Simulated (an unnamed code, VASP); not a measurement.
# As (V_As-V_As): VASP beside the unnamed code

One calculation is typed for both programs; each brings its own data sets and cutoff. How far apart do they land? The cell is taken from a series of runs on this material, whose earlier steps may have relaxed or scaled it; both programs get it as it stands.

Main program and level: unnamed code; plane waves, with VASP 6.6.1 beside it; single point at PBE0.

In doubt: a hybrid run on one k-point, which bears on gaps, levels and energies.

## 1. Set-up

The cell holds 16 atoms: 16 As. Cell: a = 10.816 Å, b = 10.816 Å, c = 30.000 Å, α = 90.0°, β = 90.0°, γ = 120.0°. It derives from As (As monolayer (from R-3m)), repeated 3×3×1. Vacuum lies along c. Nearest the centre at fractional (0.389, 0.611, 0.500): As15 at 2.66 Å, As10 at 2.66 Å, As9 at 2.68 Å, As4 at 2.68 Å, As11 at 3.55 Å, As16 at 3.56 Å, As3 at 3.57 Å, As2 at 3.59 Å.

Coordinates:

```cif
data_structure
_symmetry_space_group_name_H-M 'P 1'
_symmetry_Int_Tables_number 1
_cell_length_a 10.8164
_cell_length_b 10.8164
_cell_length_c 30.0000
_cell_angle_alpha 90.000
_cell_angle_beta 90.000
_cell_angle_gamma 120.000
_cell_volume 3039.63
loop_
_atom_site_label
_atom_site_type_symbol
_atom_site_fract_x
_atom_site_fract_y
_atom_site_fract_z
_atom_site_occupancy
As1 As 0.98873 0.00795 0.47978 1
As2 As 0.13236 0.24596 0.52435 1
As3 As 0.02455 0.35458 0.47688 1
As4 As 0.13937 0.59269 0.52096 1
As5 As 0.99984 0.67527 0.47741 1
As6 As 0.10100 0.89619 0.52366 1
As7 As 0.32167 0.99734 0.47725 1
As8 As 0.45354 0.22161 0.52384 1
As9 As 0.37054 0.36096 0.48036 1
As10 As 0.40461 0.85802 0.52077 1
As11 As 0.64297 0.97307 0.47683 1
As12 As 0.78650 0.21112 0.52141 1
As13 As 0.67441 0.32305 0.47752 1
As14 As 0.77537 0.54367 0.52393 1
As15 As 0.63585 0.62637 0.48039 1
As16 As 0.75080 0.86465 0.52438 1
```

## 2. VASP: single point, PBE0

With cell and atoms fixed, the geometry can't cause a difference; cores, projectors, grids and the points listed under the comparison can.

Lines of VASP's logs that name or quote its potential files are left out.

INCAR

```
SYSTEM = As
PREC = Accurate
ENCUT = 400
EDIFF = 1E-06
NELM = 100
ISMEAR = 0
SIGMA = 0.01
LREAL = .FALSE.
ALGO = Normal
LHFCALC = .TRUE.
AEXX = 0.25
GGA = PE
LASPH = .TRUE.
NBANDS = 56
PRECFOCK = Fast
LORBIT = 11
LWAVE = .FALSE.
LCHARG = .FALSE.
ISIF = 2
LDIPOL = .TRUE.
IDIPOL = 3
DIPOL = 0.5 0.5 0.501
LVHAR = .TRUE.
```

POSCAR

```
As
1.0
   10.8164455873      0.0000000000      0.0000000000
   -5.4082227937      9.3673166573      0.0000000000
    0.0000000000      0.0000000000     30.0000000000
As
16
Direct
    0.9887317634      0.0079497757      0.4797769436
    0.1323568956      0.2459628631      0.5243518753
    0.0245466314      0.3545765861      0.4768819893
    0.1393739117      0.5926856080      0.5209557512
    0.9998409288      0.6752657379      0.4774124851
    0.1009990604      0.8961924469      0.5236581539
    0.3216710649      0.9973396846      0.4772484500
    0.4535438136      0.2216095382      0.5238356776
    0.3705396638      0.3609562186      0.4803629109
    0.4046068025      0.8580186425      0.5207702531
    0.6429650649      0.9730726986      0.4768305239
    0.7864961695      0.2111195157      0.5214074405
    0.6744050463      0.3230549350      0.4775171766
    0.7753677481      0.5436650818      0.5239281698
    0.6358527591      0.6263747801      0.4803895800
    0.7507966533      0.8646502190      0.5243831590
```

KPOINTS

```
Automatic mesh
0
Gamma
1 1 1
0 0 0
```

PAW data sets: As (PBE family, release 64).

The run is started by

```sh
$ export OMP_NUM_THREADS=3
$ mpirun -np 1 vasp_gam
```

Numbers of over 12 decimals in the logs are rounded to 6 here.

Output:

```text
[banner, memory and clock lines left out]
running    1 mpi-ranks, on    1 nodes
 distrk:  each k-point on    1 cores,    1 groups
 distr:  one band on    1 cores,    1 groups
 Offloading initialized ...    1 GPUs detected
 POSCAR found type information on POSCAR As
 POSCAR found :  1 types and      16 ions
 LDA part: xc-table for (Slater+PW92), standard interpolation
 found WAVECAR, reading the header
 POSCAR, INCAR and KPOINTS ok, starting setup
 FFT: planning ... GRIDC
 FFT: planning ... GRID_SOFT
 FFT: planning ... GRID
 reading WAVECAR
 the WAVECAR file was read successfully
 initial charge from wavefunction
 entering main loop
       N       E                     dE             d eps       ncg     rms          rms(c)
DAV:   1    -0.939032071270E+02   -0.93903E+02   -0.46244E+00   120   0.876E+00    0.659E+00
DAV:   2    -0.939543020980E+02   -0.51095E-01   -0.17338E-01   136   0.116E+00    0.440E+00
DAV:   3    -0.939420993812E+02    0.12203E-01   -0.16996E-02   136   0.378E-01    0.256E+00
DAV:   4    -0.939367323816E+02    0.53670E-02   -0.53238E-03   128   0.217E-01    0.143E+00
DAV:   5    -0.939351460549E+02    0.15863E-02   -0.18522E-03   136   0.131E-01    0.783E-01
DAV:   6    -0.939347432303E+02    0.40282E-03   -0.47726E-04   128   0.687E-02    0.433E-01
DAV:   7    -0.939346633591E+02    0.79871E-04   -0.11840E-04   136   0.342E-02    0.243E-01
DAV:   8    -0.939346672274E+02   -0.38684E-05   -0.30885E-05   136   0.174E-02    0.136E-01
DAV:   9    -0.939346899010E+02   -0.22674E-04   -0.96763E-06   136   0.994E-03    0.757E-02
DAV:  10    -0.939347141324E+02   -0.24231E-04   -0.36875E-06   128   0.610E-03    0.418E-02
DAV:  11    -0.939347353672E+02   -0.21235E-04   -0.15543E-06   104   0.388E-03    0.234E-02
DAV:  12    -0.939347529469E+02   -0.17580E-04   -0.85549E-07    96   0.275E-03    0.129E-02
DAV:  13    -0.939347671861E+02   -0.14239E-04   -0.52409E-07   104   0.195E-03    0.747E-03
DAV:  14    -0.939347787695E+02   -0.11583E-04   -0.39065E-07    96   0.157E-03    0.426E-03
[...]
DAV:  20    -0.939348155613E+02   -0.36007E-05   -0.10621E-07    80   0.544E-04    0.128E-03
DAV:  21    -0.939348185064E+02   -0.29451E-05   -0.82125E-08    80   0.484E-04    0.120E-03
DAV:  22    -0.939348209464E+02   -0.24400E-05   -0.76683E-08    80   0.442E-04    0.114E-03
DAV:  23    -0.939348229517E+02   -0.20054E-05   -0.61763E-08    80   0.399E-04    0.108E-03
DAV:  24    -0.939348246107E+02   -0.16589E-05   -0.56344E-08    88   0.366E-04    0.102E-03
DAV:  25    -0.939348259760E+02   -0.13654E-05   -0.46159E-08    80   0.333E-04    0.971E-04
DAV:  26    -0.939348270933E+02   -0.11173E-05   -0.41111E-08    80   0.305E-04    0.926E-04
DAV:  27    -0.939348280074E+02   -0.91410E-06   -0.33586E-08    80   0.278E-04
   1 F= -.93934828E+02 E0= -.93934828E+02  d E =-.129267E-44
```

Parts of OUTCAR (step 2):

```text
ion  position               nearest neighbor table
   1  0.989  0.008  0.480-   6 2.48  16 2.61   2 2.61
   2  0.132  0.246  0.524-   3 2.48   9 2.59   1 2.61
   3  0.025  0.355  0.477-   2 2.48   4 2.59  12 2.61
   4  0.139  0.593  0.521-   5 2.48   3 2.59  10 2.87
   5  1.000  0.675  0.477-   4 2.48   6 2.49  14 2.53
   6  0.101  0.896  0.524-   1 2.48   5 2.49   7 2.49
   7  0.322  0.997  0.477-  10 2.48   6 2.49   8 2.53
   8  0.454  0.222  0.524-   9 2.48  13 2.49   7 2.53
   9  0.371  0.361  0.480-   8 2.48   2 2.59  15 2.87
  10  0.405  0.858  0.521-   7 2.48  11 2.59   4 2.87
  11  0.643  0.973  0.477-  16 2.48  10 2.59  12 2.61
  12  0.786  0.211  0.521-  13 2.48   3 2.61  11 2.61
  13  0.674  0.323  0.478-  12 2.48  14 2.49   8 2.49
  14  0.775  0.544  0.524-  15 2.48  13 2.49   5 2.53
  15  0.636  0.626  0.480-  14 2.48  16 2.59   9 2.87
  16  0.751  0.865  0.524-  11 2.48  15 2.59   1 2.61

  LATTYP: Found a hexagonal cell.
 ALAT       =    10.8164455873
 C/A-ratio  =     2.7735543768

 Subroutine GETGRP returns: Found  1 space group operations
 (whereof  1 operations were pure point group operations)

The static configuration has the point symmetry C_1 .

 Found      1 irreducible k-points:

   k-points           NKPTS =      1   k-points in BZ     NKDIM =      1   number of bands    NBANDS=     56

   dimension x,y,z NGX =    72 NGY =   72 NGZ =  196
   dimension x,y,z NGXF=   144 NGYF=  144 NGZF=  392

   ENCUT  =  400.0 eV  29.40 Ry    5.42 a.u.  17.64 17.64 48.92*2*pi/ulx,y,z

   NELECT =      80.0000    total number of electrons

 k-points in reciprocal lattice and weights: Automatic mesh
   0.00000000  0.00000000  0.00000000       1.000

  exchange ACFDT corr.  =         0.00000000  see jH, gK, PRB 81, 115126

 dipolmoment           0.000000      0.000000      0.000076 electrons x Angstroem

 average (electrostatic) potential at core
       1 -54.4391       2 -54.4799       3 -54.4799       4 -54.6134       5 -54.3531
       6 -54.2766       7 -54.3539       8 -54.3541       9 -54.6126      10 -54.6113
      11 -54.4801      12 -54.4386      13 -54.2769      14 -54.3533      15 -54.6123
      16 -54.4799

 E-fermi :  -5.0083

 k-point     1 :       0.0000    0.0000    0.0000
  band No.  band energies     occupation
    ...
     36      -5.6554      2.00000
     37      -5.4993      2.00000
     38      -5.3764      2.00000
     39      -5.3575      2.00000
     40      -5.1073      2.00000
     41      -2.6885      0.00000
     42      -2.2489      0.00000
     43      -2.1016      0.00000
     44      -1.7845      0.00000
     45      -1.7324      0.00000
    ...

  Total       -4.4082375    -16.6969316     -4.9237858    -10.6460699     -0.2527082      0.4393547
  in kB       -2.3235635     -8.8008825     -2.5953068     -5.6114987     -0.1332014      0.2315820
  external PRESSURE =      -4.5732509 kB  Pullay stress =       0.0000000 kB

  energy-cutoff  :      400.00
  volume of cell :     3039.63
      direct lattice vectors                 reciprocal lattice vectors
    10.816445587  0.000000000  0.000000000     0.092451813  0.053377079 -0.000000000
    -5.408222794  9.367316657  0.000000000     0.000000000  0.106754158  0.000000000
     0.000000000  0.000000000 30.000000000     0.000000000 -0.000000000  0.033333333

 POSITION                                       TOTAL-FORCE (eV/Angst)
 -----------------------------------------------------------------------------------
     10.65157      0.07447     14.39331         0.227804     -0.130656      0.258209
      0.10141      2.30401     15.73056         0.138010      0.391606     -0.520629
     -1.65212      3.32143     14.30646         0.262176      0.309201      0.524672
     -1.69785      5.55187     15.62867        -0.220843     -0.525311     -0.310954
      7.16274      6.32543     14.32237        -0.255344      0.194460      0.436055
     -3.75436      8.39492     15.70974         0.009861     -0.006969     -0.537769
     -1.91450      9.34240     14.31745        -0.286930      0.123367      0.442815
      3.70722      2.07589     15.71507         0.287388     -0.122831     -0.441961
      2.05579      3.38119     14.41089        -0.334918     -0.456537      0.305573
     -0.26395      8.03733     15.62311         0.336488      0.460184     -0.301088
      1.69200      9.11508     14.30492        -0.139753     -0.391751      0.521170
      7.36531      1.97762     15.64222        -0.229378      0.129370     -0.258133
      5.54751      3.02616     14.32552        -0.009223      0.002906      0.540829
      5.44646      5.09268     15.71785         0.249982     -0.189869     -0.441063
      3.49009      5.86745     14.41169         0.227525      0.525379      0.307368
      3.44473      8.09945     15.73149        -0.262844     -0.312550     -0.525091
 -----------------------------------------------------------------------------------
    total drift:                                0.000093      0.000650     -0.000569

  FREE ENERGIE OF THE ION-ELECTRON SYSTEM (eV)
  ---------------------------------------------------
  free  energy   TOTEN  =       -93.9348280074 eV

  energy  without entropy=      -93.9348280074  energy(sigma->0) =      -93.93482801

 vacuum level on the upper side and lower side of the slab         1.108         1.108

 total charge
# of ion       s       p       d       tot
------------------------------------------
    1        1.311   1.370   0.035   2.716
    2        1.314   1.363   0.038   2.714
    3        1.314   1.363   0.038   2.714
    4        1.323   1.322   0.030   2.675
    5        1.310   1.396   0.044   2.750
    6        1.306   1.415   0.046   2.768
    7        1.310   1.396   0.044   2.750
    8        1.310   1.396   0.044   2.750
    9        1.323   1.322   0.030   2.675
   10        1.323   1.322   0.030   2.675
   11        1.314   1.362   0.038   2.714
   12        1.311   1.370   0.035   2.716
   13        1.306   1.415   0.046   2.768
   14        1.310   1.396   0.044   2.750
   15        1.323   1.322   0.030   2.675
   16        1.314   1.362   0.038   2.714
--------------------------------------------------
tot         21.024  21.890   0.611  43.525
```

The k-mesh is coarse for unscreened exact exchange, which converges slowly with it.

(Continued in part 2 of 2.)

[Lines on the potential files, build, host, timing and source positions are cut from VASP's logs without a mark.]

[Logs are printed without paths, hosts, clocks, repeated set-up lines and the standing remarks that a program may print on its own settings, such as how far it seeks lower states.]

[Hosts, paths, dates, database ids (printed as entryN), source tags and the programs' standing remarks are cut or masked in the printed files.]
